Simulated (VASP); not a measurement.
## GW-BSE spectrum of NaCl

Wanted: the lowest vertical excitons of NaCl and its absorption. The cell is of the rock-salt type, one of the forms listed for this formula. The start is a cell from a database of measured crystal structures.

Program: VASP 6.6.1. Level of theory: PBE; plane waves and PAW (Na_sv_GW, Cl_GW), in the first sound run; inputs show where later runs differ. Results are calculated unless marked as measured.

The database entry behind the starting cell differs from later determinations by our own check (an axis about 0.4 % short against later determinations), so it need not match the best structure at ambient conditions.

### 1. The starting structure

The structure is cubic, space group Fm-3m (No. 225). The conventional cell has a = 5.620 Å, b = 5.620 Å, c = 5.620 Å, α = 90.00°, β = 90.00°, γ = 90.00°. Nearest to Na lie 6 Cl at 2.81 Å. Nearest to Cl lie 6 Na at 2.81 Å. Farther neighbours and most contacts between anions are not listed.

### 2. Ground state

The orbitals come from a self-consistent PBE run with a tight EDIFF and a narrow smearing. KPOINTS_OPT adds the bands along a path, which shows whether the mesh holds the band edges.

INCAR

```
SYSTEM = NaCl
PREC = Accurate
ENCUT = 400
EDIFF = 1E-08
NELM = 100
ISMEAR = 0
SIGMA = 0.01
LREAL = .FALSE.
ALGO = Normal
GGA = PE
NBANDS = 14
LORBIT = 11
LWAVE = .TRUE.
LCHARG = .FALSE.
KPAR = 8
```

POSCAR

```
NaCl
1.0
    0.0000000000      2.8100000000      2.8100000000
    2.8100000000      0.0000000000      2.8100000000
    2.8100000000      2.8100000000      0.0000000000
Na Cl
1 1
Direct
    0.0000000000      0.0000000000      0.0000000000
    0.5000000000      0.5000000000      0.5000000000
```

KPOINTS

```
Automatic mesh
0
Gamma
6 6 6
0 0 0
```

KPOINTS_OPT

```
Line mode
12
Line-mode
Reciprocal
  0.00000000   0.00000000   0.00000000 GAMMA
  0.50000000   0.00000000   0.50000000 X

  0.50000000   0.00000000   0.50000000 X
  0.50000000   0.25000000   0.75000000 W

  0.50000000   0.25000000   0.75000000 W
  0.37500000   0.37500000   0.75000000 K

  0.37500000   0.37500000   0.75000000 K
  0.00000000   0.00000000   0.00000000 GAMMA

  0.00000000   0.00000000   0.00000000 GAMMA
  0.50000000   0.50000000   0.50000000 L

  0.50000000   0.50000000   0.50000000 L
  0.62500000   0.25000000   0.62500000 U

  0.62500000   0.25000000   0.62500000 U
  0.50000000   0.25000000   0.75000000 W

  0.50000000   0.25000000   0.75000000 W
  0.50000000   0.50000000   0.50000000 L

  0.50000000   0.50000000   0.50000000 L
  0.37500000   0.37500000   0.75000000 K

  0.62500000   0.25000000   0.62500000 U
  0.50000000   0.00000000   0.50000000 X
```

The projector-augmented-wave data sets are Na_sv_GW and Cl_GW (PBE family, release 64).

The run is started by

```sh
$ mpirun -np 8 vasp_std
```

Output:

```text
[banner, memory and clock lines left out]
running    8 mpi-ranks, on    1 nodes
 distrk:  each k-point on    1 cores,    8 groups
 distr:  one band on    1 cores,    1 groups

 POSCAR found type information on POSCAR NaCl
 POSCAR found :  2 types and       2 ions
|                                                                             |
|           W    W    AA    RRRRR   N    N  II  N    N   GGGG   !!!           |
|           W    W   A  A   R    R  NN   N  II  NN   N  G    G  !!!           |
|           W    W  A    A  R    R  N N  N  II  N N  N  G       !!!           |
|           W WW W  AAAAAA  RRRRR   N  N N  II  N  N N  G  GGG   !            |
|           WW  WW  A    A  R   R   N   NN  II  N   NN  G    G                |
|           W    W  A    A  R    R  N    N  II  N    N   GGGG   !!!           |
|                                                                             |
|     For optimal performance we recommend to set                             |
|       NCORE = 2 up to number-of-cores-per-socket                            |
|     NCORE specifies how many cores store one orbital (NPAR=cpu/NCORE).      |
|     This setting can greatly improve the performance of VASP for DFT.       |
|     The default, NCORE=1 might be grossly inefficient on modern             |
|     multi-core architectures or massively parallel machines. Do your        |
|     Unfortunately you need to use the default for GW and RPA                |
|     calculations (for HF NCORE is supported but not extensively tested      |
|     yet).                                                                   |
|                                                                             |

 LDA part: xc-table for (Slater+PW92), standard interpolation
 POSCAR, INCAR and KPOINTS ok, starting setup
 FFT: planning ... GRIDC
 FFT: planning ... GRID_SOFT
 FFT: planning ... GRID
 WAVECAR not read
 entering main loop
       N       E                     dE             d eps       ncg     rms          rms(c)
DAV:   1     0.121242371715E+03    0.12124E+03   -0.68763E+03   448   0.899E+02
DAV:   2    -0.268282643988E+01   -0.12393E+03   -0.11613E+03   496   0.290E+02
DAV:   3    -0.878486932774E+01   -0.61020E+01   -0.60481E+01   586   0.623E+01
DAV:   4    -0.898257335595E+01   -0.19770E+00   -0.19760E+00   646   0.117E+01
DAV:   5    -0.898528517395E+01   -0.27118E-02   -0.27117E-02   602   0.142E+00    0.159E+00
DAV:   6    -0.885161800902E+01    0.13367E+00   -0.18111E-01   568   0.340E+00    0.758E-01
DAV:   7    -0.884468719399E+01    0.69308E-02   -0.50004E-02   646   0.149E+00    0.400E-01
DAV:   8    -0.885013014290E+01   -0.54429E-02   -0.77990E-03   508   0.863E-01    0.442E-02
DAV:   9    -0.885018651755E+01   -0.56375E-04   -0.18019E-04   580   0.162E-01    0.213E-02
DAV:  10    -0.885025413880E+01   -0.67621E-04   -0.65983E-05   508   0.539E-02    0.246E-03
DAV:  11    -0.885025547118E+01   -0.13324E-05   -0.25676E-06   544   0.130E-02    0.102E-03
DAV:  12    -0.885025584387E+01   -0.37269E-06   -0.58302E-07   556   0.634E-03    0.113E-03
DAV:  13    -0.885025568103E+01    0.16284E-06   -0.12252E-07   556   0.401E-03    0.536E-05
DAV:  14    -0.885025566501E+01    0.16021E-07   -0.22737E-09   380   0.604E-04    0.236E-05
DAV:  15    -0.885025566382E+01    0.11926E-08   -0.40353E-10   326   0.232E-04
   1 F= -.88502557E+01 E0= -.88502557E+01  d E =-.169315E-61
 Start KPOINTS_OPT (optional k-point list driver)
k-point batch [1-16\120]
       N       E                     dE             ncg
DAV:   1    -0.218304821953E+04   -0.74713E+04      448
DAV:   2    -0.414239651207E+04   -0.19593E+04      502
DAV:   3    -0.424120687282E+04   -0.98810E+02      592
DAV:   4    -0.424400969216E+04   -0.28028E+01      574
DAV:   5    -0.424412585471E+04   -0.11616E+00      618
DAV:   6    -0.424413071910E+04   -0.48644E-02      604
DAV:   7    -0.424413077369E+04   -0.54593E-04      624
DAV:   8    -0.424413077471E+04   -0.10231E-05      628
DAV:   9    -0.424413077472E+04   -0.99817E-08      458
[...]
k-point batch [113-120\120]
       N       E                     dE             ncg
DAV:   1     0.312709457085E+04   -0.52553E+04      224
DAV:   2     0.224143426140E+04   -0.88566E+03      260
DAV:   3     0.220400521936E+04   -0.37429E+02      272
DAV:   4     0.220283688296E+04   -0.11683E+01      324
DAV:   5     0.220280124253E+04   -0.35640E-01      314
DAV:   6     0.220280062332E+04   -0.61921E-03      330
DAV:   7     0.220280060918E+04   -0.14141E-04      320
DAV:   8     0.220280060903E+04   -0.15449E-06      330
DAV:   9     0.220280060902E+04   -0.15793E-08      226
 writing wavefunctions
```

It took 17 s on 8 MPI ranks of Intel Xeon Platinum 8259CL at 2.50GHz (Skylake/Cascade Lake), shared host; peak memory 1.3 GiB.

Lines that name or quote the potential files are left out of all logs, and their timing lines are given in words.

OUTCAR, selected parts (step 2):

```text
ion  position               nearest neighbor table
   1  0.000  0.000  0.000-
   2  0.500  0.500  0.500-

  LATTYP: Found a face centered cubic cell.
 ALAT       =     5.6200000000

 Subroutine GETGRP returns: Found 48 space group operations
 (whereof 48 operations were pure point group operations)

The static configuration has the point symmetry O_h .

 Found     16 irreducible k-points:

   k-points           NKPTS =     16   k-points in BZ     NKDIM =     16   number of bands    NBANDS=     14

   dimension x,y,z NGX =    28 NGY =   28 NGZ =   28
   dimension x,y,z NGXF=    56 NGYF=   56 NGZF=   56

   ENCUT  =  400.0 eV  29.40 Ry    5.42 a.u.   6.48  6.48  6.48*2*pi/ulx,y,z

   NELECT =      16.0000    total number of electrons

 k-points in reciprocal lattice and weights: Automatic mesh
   0.00000000  0.00000000  0.00000000       0.005
   0.16666667  0.00000000  0.00000000       0.037
   0.33333333  0.00000000  0.00000000       0.037
   0.50000000  0.00000000  0.00000000       0.019
   0.16666667  0.16666667  0.00000000       0.028
   0.33333333  0.16666667  0.00000000       0.111
   0.50000000  0.16666667  0.00000000       0.111
  -0.33333333  0.16666667  0.00000000       0.111
  -0.16666667  0.16666667  0.00000000       0.056
[...]
-0.33333333  0.33333333  0.16666667       0.111
  -0.33333333  0.50000000  0.16666667       0.056

 average (electrostatic) potential at core
       1 -55.7846       2 -84.2179

 E-fermi :  -0.7601

 k-point     1 :       0.0000    0.0000    0.0000
  band No.  band energies     occupation
    ...
      4     -21.6720      2.00000
      5     -13.5584      2.00000
      6      -0.8754      2.00000
      7      -0.8754      2.00000
      8      -0.8754      2.00000
      9       4.2803      0.00000
     10      10.1739      0.00000
     11      10.1739      0.00000
     12      10.1739      0.00000
     13      12.2606      0.00000
    ...

 k-point     2 :       0.1667    0.0000    0.0000
  band No.  band energies     occupation
    ...
      4     -21.6730      2.00000
      5     -13.4759      2.00000
      6      -1.4842      2.00000
      7      -0.9458      2.00000
      8      -0.9458      2.00000
      9       5.0980      0.00000
     10       9.4182      0.00000
     11      10.4557      0.00000
     12      10.4557      0.00000
     13      11.9738      0.00000
    ...

 k-point     3 :       0.3333    0.0000    0.0000
  band No.  band energies     occupation
    ...
      4     -21.6742      2.00000
      5     -13.3037      2.00000
      6      -2.4278      2.00000
      7      -1.0802      2.00000
      8      -1.0802      2.00000
      9       6.2036      0.00000
     10       9.2425      0.00000
     11      10.2717      0.00000
     12      10.2717      0.00000
     13      13.0548      0.00000
    ...

  Total        0.0205003      0.0205003      0.0205003     -0.0000000      0.0000000      0.0000000
  in kB        0.7401521      0.7401521      0.7401521     -0.0000000      0.0000000      0.0000000
  external PRESSURE =       0.7401521 kB  Pullay stress =       0.0000000 kB

  energy-cutoff  :      400.00
  volume of cell :       44.38
      direct lattice vectors                 reciprocal lattice vectors
     0.000000000  2.810000000  2.810000000    -0.177935943  0.177935943  0.177935943
     2.810000000  0.000000000  2.810000000     0.177935943 -0.177935943  0.177935943
     2.810000000  2.810000000  0.000000000     0.177935943  0.177935943 -0.177935943

 POSITION                                       TOTAL-FORCE (eV/Angst)
 -----------------------------------------------------------------------------------
      0.00000      0.00000      0.00000         0.000000      0.000000      0.000000
      2.81000      2.81000      2.81000        -0.000000     -0.000000     -0.000000
 -----------------------------------------------------------------------------------
    total drift:                                0.000000      0.000000      0.000000

  FREE ENERGIE OF THE ION-ELECTRON SYSTEM (eV)
  ---------------------------------------------------
  free  energy   TOTEN  =        -8.8502556638 eV

  energy  without entropy=       -8.8502556638  energy(sigma->0) =       -8.85025566

 total charge
# of ion       s       p       d       tot
------------------------------------------
    1        2.002   5.984   0.016   8.002
    2        1.570   3.537   0.002   5.109
--------------------------------------------------
tot          3.572   9.521   0.018  13.111

[... 3 further parts left out ...]
```

This step gave:

| Property | Result |
| --- | --- |
| free energy (TOTEN) | -8.850 eV |
| Fermi energy | -0.7601 eV |
| pressure | 0.07402 GPa |
| least gap on mesh and path | 5.156 eV |
| least direct gap on mesh and path | 5.156 eV |

The highest empty bands on the path are converged less tightly, to about 0.1 eV. The electronic bands at the labelled points (eV, zero at the valence-band top; v1 is the highest filled band, c1 the lowest empty one):

```
          point     v3     v2     v1    c1     c2     c3     c4
              Γ   0.00   0.00   0.00  5.16  11.05  11.05  11.05
0.45 of the way  -0.96  -0.28  -0.28  6.90   9.28  11.04  12.19
              X  -1.69  -0.61  -0.61  7.56   8.04  11.40  14.88
0.45 of the way  -1.58  -0.77  -0.68  7.99   8.45  10.97  12.94
              W  -1.21  -1.21  -0.76  8.85   9.70   9.70  11.37
0.55 of the way  -1.38  -1.12  -0.61  8.52   9.12  10.36  12.02
              K  -1.43  -1.13  -0.50  8.24   9.04  10.59  12.75
0.45 of the way  -1.33  -0.56  -0.19  7.59   9.64  10.55  11.79
              Γ   0.00   0.00   0.00  5.16  11.05  11.05  11.05
0.45 of the way  -0.98  -0.12  -0.12  6.46  10.05  11.36  11.36
              L  -1.95  -0.27  -0.27  7.28  10.72  10.92  10.92
0.55 of the way  -1.70  -0.76  -0.37  8.18   9.67  10.38  11.66
              U  -1.43  -1.13  -0.50  8.24   9.04  10.59  12.75
0.55 of the way  -1.36  -1.12  -0.65  8.61   9.17  10.27  11.85
              W  -1.21  -1.21  -0.76  8.85   9.70   9.70  11.37
0.45 of the way  -1.63  -0.84  -0.45  8.50   9.44  10.20  11.78
              L  -1.95  -0.27  -0.27  7.28  10.72  10.92  10.92
0.45 of the way  -1.78  -0.63  -0.35  7.97   9.88  10.50  11.45
              K  -1.43  -1.13  -0.50  8.24   9.04  10.59  12.75
      jump to U  -1.43  -1.13  -0.50  8.24   9.04  10.59  12.75
0.45 of the way  -1.61  -0.80  -0.57  7.83   8.37  11.11  13.62
              X  -1.69  -0.61  -0.61  7.56   8.04  11.40  14.88
```

Of the projections kept (Na, Cl), the largest for each band there; the rest of the weight can lie on other orbitals:

| point | v3 | v2 | v1 | c1 | c2 | c3 | c4 |
| --- | --- | --- | --- | --- | --- | --- | --- |
| Γ | Cl 0.99 | Cl 0.99 | Cl 0.99 | Cl 0.85 | Cl 0.79 | Cl 0.79 | Cl 0.79 |
| X | Cl 0.95 | Cl 0.97 | Cl 0.97 | Cl 0.70 | Cl 0.73 | Cl 0.81 | Na 0.50 |
| W | Cl 0.96 | Cl 0.96 | Cl 0.99 | Cl 0.78 | Cl 0.83 | Cl 0.83 | Na 0.52 |
| K | Cl 0.95 | Cl 0.98 | Cl 0.98 | Cl 0.64 | Cl 0.85 | Cl 0.83 | Cl 0.60 |
| Γ | Cl 0.99 | Cl 0.99 | Cl 0.99 | Cl 0.85 | Cl 0.79 | Cl 0.79 | Cl 0.79 |
| L | Cl 0.98 | Cl 0.99 | Cl 0.99 | Cl 0.60 | Cl 0.90 | Cl 0.58 | Cl 0.58 |

The electronic bands as a text plot (rows in eV, shown from -2.0 to 10.9 only):

```
   10.7 |++  +++    +   ++   +  ++ ++   +++++  ++     +++++  ++
   10.1 |  +         + +  + +  +     +++   ++++  +  +++   +++
    9.6 |   +        ++   +++++              +   +++ +     ++
    9.0 |    +      ++++++                    +++ +++        +
    8.5 |     ++   ++  +++++                 +++++          ++++
    8.0 |      +++++        +               +        ++   ++  +++
    7.4 |    ++ +++          +          ++++           +++      +
    6.9 |                     +       ++
    6.4 |   +                        +
    5.8 |  +                   ++   +
    5.3 |++                      +++
    4.8 |
    4.2 |
    3.7 |
    3.1 |
    2.6 |
    2.1 |
    1.5 |
    1.0 |
    0.5 |
   -0.1 |****              *****************           ****
   -0.6 |  **************** ****    **     *************  *******
   -1.1 |    **     ******** **       *      ********       ***
   -1.7 |      ******   *****          *********    ********* ***
         Γ       X    W  K        Γ      L     U  W     L   K|U X
```

The cell has a gap of 5.16 eV on mesh and path.

### 3. Empty bands

The next step needs empty bands that the ground-state run didn't converge, so the Hamiltonian is diagonalised exactly for NBANDS bands, in a single step. LOPTICS writes the k-derivatives of the orbitals (WAVEDER), which give the long-wavelength limit of the screening.

INCAR

```
SYSTEM = NaCl
PREC = Accurate
ENCUT = 400
ISMEAR = 0
SIGMA = 0.01
LREAL = .FALSE.
GGA = PE
NBANDS = 104
ALGO = Exact
NELM = 1
LWAVE = .TRUE.
LCHARG = .FALSE.
LOPTICS = .TRUE.
NEDOS = 1000
CSHIFT = 0.1
```

POSCAR is that of step 2.

KPOINTS is that of step 2.

The run is started by

```sh
$ mpirun -np 8 vasp_std
```

Output:

```text
[banner, memory and clock lines left out]
running    8 mpi-ranks, on    1 nodes
 distrk:  each k-point on    8 cores,    1 groups
 distr:  one band on    1 cores,    8 groups

 POSCAR found type information on POSCAR NaCl
 POSCAR found :  2 types and       2 ions
 [... a notice as in an earlier step ...]

 LDA part: xc-table for (Slater+PW92), standard interpolation
 found WAVECAR, reading the header
  number of bands has changed, file:    14 present:   104
  trying to continue reading WAVECAR, but it might fail
 POSCAR, INCAR and KPOINTS ok, starting setup
 FFT: planning ... GRIDC
 FFT: planning ... GRID_SOFT
 FFT: planning ... GRID
 reading WAVECAR
 random initialization beyond band           14
 the WAVECAR file was read successfully
 initial charge from wavefunction
 entering main loop
       N       E                     dE             d eps       ncg     rms          rms(c)
DIA:   1    -0.885025566484E+01   -0.88503E+01    0.00000E+00     0   0.000E+00
   1 F= -.88502557E+01 E0= -.88502557E+01  d E =-.337694E-49
 writing wavefunctions
 optical routines
 imaginary and real dielectric function
 recalculating local potential from charge density
 direction            1
 direction            2
 direction            3
```

Elapsed: 11 s, on 8 MPI ranks; peak memory 1.2 GiB.

Parts of OUTCAR (step 3):

```text
The static configuration has the point symmetry O_h .

 Found     16 irreducible k-points:

   k-points           NKPTS =     16   k-points in BZ     NKDIM =     16   number of bands    NBANDS=    104

   NELECT =      16.0000    total number of electrons

 E-fermi :  -0.7732

 k-point     1 :       0.0000    0.0000    0.0000
  band No.  band energies     occupation
    ...
      4     -21.6719      2.00000
      5     -13.5584      2.00000
      6      -0.8754      2.00000
      7      -0.8754      2.00000
      8      -0.8754      2.00000
      9       4.2803      0.00000
     10      10.1739      0.00000
     11      10.1739      0.00000
     12      10.1739      0.00000
     13      12.2606      0.00000
    ...

 k-point     2 :       0.1667    0.0000    0.0000
  band No.  band energies     occupation
    ...
      4     -21.6729      2.00000
      5     -13.4760      2.00000
      6      -1.4842      2.00000
      7      -0.9458      2.00000
      8      -0.9458      2.00000
      9       5.0980      0.00000
     10       9.4182      0.00000
     11      10.4557      0.00000
     12      10.4557      0.00000
     13      11.9738      0.00000
    ...

  Total        0.0200614      0.0200614      0.0200614      0.0000000     -0.0000000      0.0000000
  in kB        0.7243065      0.7243065      0.7243065      0.0000000     -0.0000000      0.0000000
  external PRESSURE =       0.7243065 kB  Pullay stress =       0.0000000 kB

 POSITION                                       TOTAL-FORCE (eV/Angst)
 -----------------------------------------------------------------------------------
      0.00000      0.00000      0.00000         0.000000      0.000000     -0.000000
      2.81000      2.81000      2.81000        -0.000000     -0.000000      0.000000
 -----------------------------------------------------------------------------------
    total drift:                                0.000000      0.000000      0.000000

  FREE ENERGIE OF THE ION-ELECTRON SYSTEM (eV)
  ---------------------------------------------------
  free  energy   TOTEN  =        -8.8502556648 eV

  energy  without entropy=       -8.8502556648  energy(sigma->0) =       -8.85025566

 plasma frequency squared (from intraband transitions) (eV^2)
  --------------------------------------------------------------------------------------
       0.000      -0.000       0.000
      -0.000       0.000       0.000
       0.000       0.000       0.000

[... 12 parts as in an earlier step ...]
```

The gap is read on the k-mesh alone, so it is an upper bound where the band edges lie off the mesh.

Numbers from this step:

```yaml
gap_on_the_k_mesh: 5.156 eV
least_direct_gap_on_the_k_mesh: 5.156 eV
```

WAVECAR now holds 104 bands for 16 electrons. Its independent-particle dielectric tensor has xx, yy, zz = 2.8, 2.8, 2.8 on this mesh, which isn't tested for convergence in mesh or bands and lacks local fields.

[end of part 1 of 3]

[Lines on the potential files, build, host, timing and source positions are cut from VASP's logs without a mark.]

[Logs are printed without paths, hosts, clocks, repeated set-up lines and the standing remarks that a program may print on its own settings, such as how far it seeks lower states.]

[Hosts, paths, dates, database ids (printed as entryN), source tags and the programs' standing remarks are cut or masked in the printed files.]

[Pressures printed for these runs are not shown converged in the cutoff: they can be off by several GPa and have the wrong sign.]

[In band tables of VASP the shares of atoms and orbitals are scaled to a sum of 1 inside the atoms' spheres.]
